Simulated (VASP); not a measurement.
# LaGe2Ru2: cell size and functional, part 3 of 3

Which functional gives which lattice for LaGe2Ru2? The starting structure is a computed structure from the Materials Project. The first relaxation on each setting starts from this cell expanded by 3 % in volume.

VASP 6.6.1.

Results so far: PBEsol 18.30 Å³ an atom; LDA 17.94 Å³ an atom; PBE 19.04 Å³ an atom; PBEsol + D3(BJ) 17.71 Å³ an atom; r2SCAN 18.81 Å³ an atom; r2SCAN + rVV10 18.60 Å³ an atom.

## Step 8: Relaxation with optB86b-vdW

Level of this step: optB86b-vdW; plane waves and PAW (La, Ru_pv, Ge_d) (VASP).

optB86b-vdW pairs nonlocal correlation with a less repulsive exchange of B86b form. This run starts from the cell of an earlier relaxation, which isn't shown; the restart sets up the plane waves anew.

The input, INCAR:

```
SYSTEM = LaGe2Ru2
PREC = Accurate
ENCUT = 450
EDIFF = 1E-06
NELM = 100
ISMEAR = 1
SIGMA = 0.15
LREAL = .FALSE.
ALGO = Normal
GGA = MK
AGGAC = 0
LUSE_VDW = .TRUE.
PARAM1 = 0.1234
PARAM2 = 1
LASPH = .TRUE.
NBANDS = 41
LORBIT = 11
LWAVE = .FALSE.
LCHARG = .FALSE.
KPAR = 8
IBRION = 2
NSW = 50
ISIF = 3
EDIFFG = -0.006
```

The input, POSCAR:

```
LaGe2Ru2
1.0
    0.0000000000     -4.2992486533      0.0000000000
   -4.2992486533      0.0000000000      0.0000000000
    2.1496243267     -2.1496243267     -5.0412109922
La Ru Ge
1 2 2
Direct
    0.0000000000      0.0000000000      0.0000000000
    0.7500000000      0.7500000000      0.5000000000
    0.2500000000      0.2500000000      0.5000000000
    0.3651537788      0.6348462212      0.2696924425
    0.6348462212      0.3651537788      0.7303075575
```

The input, KPOINTS:

```
Automatic mesh
0
Gamma
8 8 8
0 0 0
```

PAW data sets: La, Ru_pv and Ge_d (PBE family, release 64).

Started as:

```bash
mpirun -np 8 vasp_std
```

The log of the run:

```text
[banner, memory and clock lines left out]
running    8 mpi-ranks, on    1 nodes
[...]
[... a notice as in an earlier step ...]

 [... a notice as in an earlier step ...]

 [... a notice as in an earlier step ...]

 LDA part: xc-table for (Slater+PW92), standard interpolation
 POSCAR, INCAR and KPOINTS ok, starting setup
[...]
entering main loop
       N       E                     dE             d eps       ncg     rms          rms(c)
DAV:   1     0.781977305468E+03    0.78198E+03   -0.28679E+04  6139   0.334E+03
DAV:   2     0.117782034157E+03   -0.66420E+03   -0.62825E+03  4862   0.773E+02
DAV:   3    -0.420251471498E+01   -0.12198E+03   -0.11584E+03  5164   0.230E+02
DAV:   4    -0.212851147425E+02   -0.17083E+02   -0.16248E+02  7625   0.750E+01
[...]
DAV:  12    -0.213575290632E+02   -0.12083E-04   -0.12648E-04  7932   0.649E-02    0.152E-02
DAV:  13    -0.213575319223E+02   -0.28590E-05   -0.21003E-05  7722   0.343E-02    0.824E-03
DAV:  14    -0.213575312111E+02    0.71120E-06   -0.25380E-06  4980   0.117E-02
[...]
DAV:   6    -0.213575071629E+02   -0.34734E-07   -0.10399E-05  5498   0.232E-02    0.293E-03
DAV:   7    -0.213575071505E+02    0.12358E-07   -0.58062E-07  3921   0.991E-03
   2 F= -.21357507E+02 E0= -.21358096E+02  d E =0.240605E-04
 trial-energy change:    0.000024  1 .order    0.000018   -0.000061    0.000096
 step:   0.3323(harm=  0.3872)  dis= 0.00000  next Energy=   -21.357541 (dE=-0.982E-05)
[...]
N       E                     dE             d eps       ncg     rms          rms(c)
DAV:   1    -0.213584258172E+02   -0.91865E-03   -0.14717E-02  6473   0.114E+00    0.233E-01
DAV:   2    -0.213580452741E+02    0.38054E-03   -0.88749E-03  6604   0.534E-01    0.147E-01
DAV:   3    -0.213575771176E+02    0.46816E-03   -0.20213E-03  6923   0.280E-01    0.400E-02
DAV:   4    -0.213575474599E+02    0.29658E-04   -0.27160E-04  7060   0.122E-01    0.162E-02
DAV:   5    -0.213575420686E+02    0.53913E-05   -0.34438E-05  7292   0.495E-02    0.111E-02
DAV:   6    -0.213575396704E+02    0.23982E-05   -0.45425E-06  5156   0.155E-02    0.191E-03
DAV:   7    -0.213575396929E+02   -0.22457E-07   -0.34999E-07  3819   0.770E-03
   3 F= -.21357540E+02 E0= -.21358126E+02  d E =-.848180E-05
[...]
reached required accuracy - stopping structural energy minimisation
```

Elapsed: 2.1 min, on 8 MPI ranks of Intel Xeon 6975P-C (Granite Rapids), shared host; peak memory 4.5 GiB; 13 min of CPU time.

OUTCAR, selected parts (step 8):

```text
  Total        0.0066084      0.0066084     -0.0087641      0.0000000     -0.0000000      0.0000000
  in kB        0.1136777      0.1136777     -0.1507598      0.0000000     -0.0000000      0.0000000
  external PRESSURE =       0.0255319 kB  Pullay stress =       0.0000000 kB

 POSITION                                       TOTAL-FORCE (eV/Angst)
 -----------------------------------------------------------------------------------
      2.14934     -2.14934     -5.04035        -0.000000      0.000000      0.000000
     -2.14934     -4.29868     -2.52018        -0.000000     -0.000000     -0.000000
      0.00000     -2.14934     -2.52018         0.000000      0.000000      0.000000
     -2.14934     -2.14934     -1.35934        -0.000000      0.000000      0.004001
     -0.00000     -4.29868     -3.68101         0.000000     -0.000000     -0.004001
 -----------------------------------------------------------------------------------
    total drift:                                0.000000      0.000000     -0.000000

  FREE ENERGIE OF THE ION-ELECTRON SYSTEM (eV)
  ---------------------------------------------------
  free  energy   TOTEN  =       -21.3575396929 eV

  energy  without entropy=      -21.3592983188  energy(sigma->0) =      -21.35812590

[... 2 parts as in an earlier step ...]

[... 2 further parts left out ...]
[key lines of the parts left out:]
E-fermi :   9.2585
```

With optB86b-vdW the relaxed cell holds 18.628 Å³ an atom, -1.07 % against the starting cell, with a = 4.299 Å and c = 10.081 Å. That is +1.78 % from PBEsol.

## Step 9: Relaxation with SCAN

SCAN adds the kinetic-energy density; it is numerically more delicate than r2SCAN. This run starts from the cell of an earlier relaxation, which isn't shown; the restart sets up the plane waves anew.

INCAR, as its differences from that of step 8:

```diff
@@ -9,7 +9,3 @@
 ALGO = Normal
-GGA = MK
-AGGAC = 0
-LUSE_VDW = .TRUE.
-PARAM1 = 0.1234
-PARAM2 = 1
+METAGGA = SCAN
 LASPH = .TRUE.
```

The input, POSCAR:

```
LaGe2Ru2
1.0
    0.0000000000     -4.2934173086      0.0000000000
   -4.2934173086      0.0000000000      0.0000000000
    2.1467086543     -2.1467086543     -5.0273520352
La Ru Ge
1 2 2
Direct
    0.0000000000      0.0000000000      0.0000000000
    0.7500000000      0.7500000000      0.5000000000
    0.2500000000      0.2500000000      0.5000000000
    0.3615945591      0.6384054409      0.2768108819
    0.6384054409      0.3615945591      0.7231891181
```

KPOINTS is that of step 8.

Started as:

```bash
mpirun -np 8 vasp_std
```

The log of the run:

```text
[... set-up lines as in an earlier step ...]
 entering main loop
       N       E                     dE             d eps       ncg     rms          rms(c)
DAV:   1     0.663369511536E+03    0.66337E+03   -0.29409E+04  6163   0.343E+03
DAV:   2    -0.237629884793E+02   -0.68713E+03   -0.64939E+03  4862   0.793E+02
DAV:   3    -0.152410251073E+03   -0.12865E+03   -0.12249E+03  5241   0.240E+02
DAV:   4    -0.169410649969E+03   -0.17000E+02   -0.16081E+02  7572   0.787E+01
[...]
DAV:  16    -0.154958822172E+03   -0.13634E-05   -0.40109E-06  6948   0.114E-02    0.149E-03
DAV:  17    -0.154958823799E+03   -0.16270E-05   -0.36676E-07  3892   0.627E-03    0.840E-04
DAV:  18    -0.154958824088E+03   -0.28903E-06   -0.19867E-07  3948   0.500E-03
   1 F= -.15495882E+03 E0= -.15495928E+03  d E =-.154959E+03
[...]
N       E                     dE             d eps       ncg     rms          rms(c)
DAV:   1    -0.154958924982E+03   -0.10118E-03   -0.25675E-03  7564   0.442E-01    0.694E-02
DAV:   2    -0.154958859155E+03    0.65827E-04   -0.71463E-04  6580   0.195E-01    0.383E-02
DAV:   3    -0.154958834832E+03    0.24323E-04   -0.11287E-04  8036   0.797E-02    0.139E-02
DAV:   4    -0.154958829525E+03    0.53068E-05   -0.25994E-05  7884   0.374E-02    0.471E-03
DAV:   5    -0.154958829254E+03    0.27132E-06   -0.61606E-06  7412   0.177E-02
   2 F= -.15495883E+03 E0= -.15495928E+03  d E =-.516565E-05
 trial-energy change:   -0.000005  1 .order   -0.000001   -0.000008    0.000006
 step:   0.8280(harm=  0.5565)  dis= 0.00024  next Energy=  -154.958830 (dE=-0.567E-05)
[...]
N       E                     dE             d eps       ncg     rms          rms(c)
DAV:   1    -0.154958831744E+03   -0.22185E-05   -0.74728E-05  7748   0.752E-02    0.123E-02
DAV:   2    -0.154958829753E+03    0.19912E-05   -0.21924E-05  6492   0.329E-02    0.653E-03
DAV:   3    -0.154958828074E+03    0.16791E-05   -0.33725E-06  5204   0.140E-02    0.231E-03
DAV:   4    -0.154958828363E+03   -0.28918E-06   -0.59147E-07  3948   0.896E-03
   3 F= -.15495883E+03 E0= -.15495928E+03  d E =-.427441E-05
[...]
reached required accuracy - stopping structural energy minimisation
```

Elapsed: 2.2 min, on 8 MPI ranks; peak memory 2.8 GiB; 14 min of CPU time.

Parts of OUTCAR (step 9):

```text
  Total        0.0000782      0.0000782     -0.0062428      0.0000000     -0.0000000      0.0000000
  in kB        0.0013525      0.0013525     -0.1079545      0.0000000     -0.0000000      0.0000000
  external PRESSURE =      -0.0350831 kB  Pullay stress =       0.0000000 kB

 POSITION                                       TOTAL-FORCE (eV/Angst)
 -----------------------------------------------------------------------------------
      2.14664     -2.14664     -5.02656         0.000000      0.000000      0.000000
     -2.14664     -4.29328     -2.51328         0.000000      0.000000     -0.000000
      0.00000     -2.14664     -2.51328         0.000000      0.000000      0.000000
     -2.14664     -2.14664     -1.39116        -0.000000     -0.000000      0.005593
     -0.00000     -4.29328     -3.63540         0.000000      0.000000     -0.005593
 -----------------------------------------------------------------------------------
    total drift:                                0.000000      0.000000      0.000000

  FREE ENERGIE OF THE ION-ELECTRON SYSTEM (eV)
  ---------------------------------------------------
  free  energy   TOTEN  =      -154.9588283628 eV

  energy  without entropy=     -154.9601881333  energy(sigma->0) =     -154.95928162

[... 2 parts as in an earlier step ...]

[... 2 further parts left out ...]
[key lines of the parts left out:]
E-fermi :   9.3267
```

With SCAN the relaxed cell holds 18.530 Å³ an atom, -1.59 % against the starting cell, with a = 4.293 Å and c = 10.053 Å. That is +1.24 % from PBEsol.

## Step 10: The runs compared

```
          level  volume (Å³/atom)  against the starting cell (%)   a (Å)    c (Å)  pressure left (GPa)  core minutes
         PBEsol            18.303                           -2.8    4.27  10.0382                 0.01          24.9
            LDA             17.94                          -4.72  4.2446   9.9575                -0.01          25.6
            PBE             19.04                           1.12  4.3257  10.1756                 0.01          19.2
PBEsol + D3(BJ)            17.711                          -5.94  4.2306   9.8951                 0.03          32.3
         r2SCAN            18.805                          -0.13  4.3092   10.127                -0.05          62.4
 r2SCAN + rVV10            18.602                           -1.2  4.2963  10.0781                 0.01         138.0
    optB86b-vdW            18.628                          -1.07  4.2987  10.0807                  0.0          75.9
           SCAN             18.53                          -1.59  4.2933  10.0531                  0.0          66.4
```

Core minutes are wall time times ranks, summed over the relaxations behind a row (those for a bulk modulus apart), on shared hosts.

## Step 11: Results

```
volume, PBEsol          : 18.30 Å³/atom
volume, LDA             : 17.94 Å³/atom
volume, PBE             : 19.04 Å³/atom
volume, PBEsol + D3(BJ) : 17.71 Å³/atom
volume, r2SCAN          : 18.81 Å³/atom
volume, r2SCAN + rVV10  : 18.60 Å³/atom
volume, optB86b-vdW     : 18.63 Å³/atom
volume, SCAN            : 18.53 Å³/atom
```

**Reading.** Across 8 levels the volume of LaGe2Ru2 spans 7.5 %, from 17.71 Å³ an atom (PBEsol + D3(BJ)) to 19.04 Å³ (PBE). Adding D3(BJ) to PBEsol changes the volume by -3.2 %. Adding rVV10 to r2SCAN changes the volume by -1.1 %. All runs keep the symmetry of the start, so they can't find a distortion of lower symmetry. Further runs on this material are not shown.

[Lines on the potential files, build, host, timing and source positions are cut from VASP's logs without a mark.]

[Logs are printed without paths, hosts, clocks, repeated set-up lines and the standing remarks that a program may print on its own settings, such as how far it seeks lower states.]

[Hosts, paths, dates, database ids (printed as entryN), source tags and the programs' standing remarks are cut or masked in the printed files.]
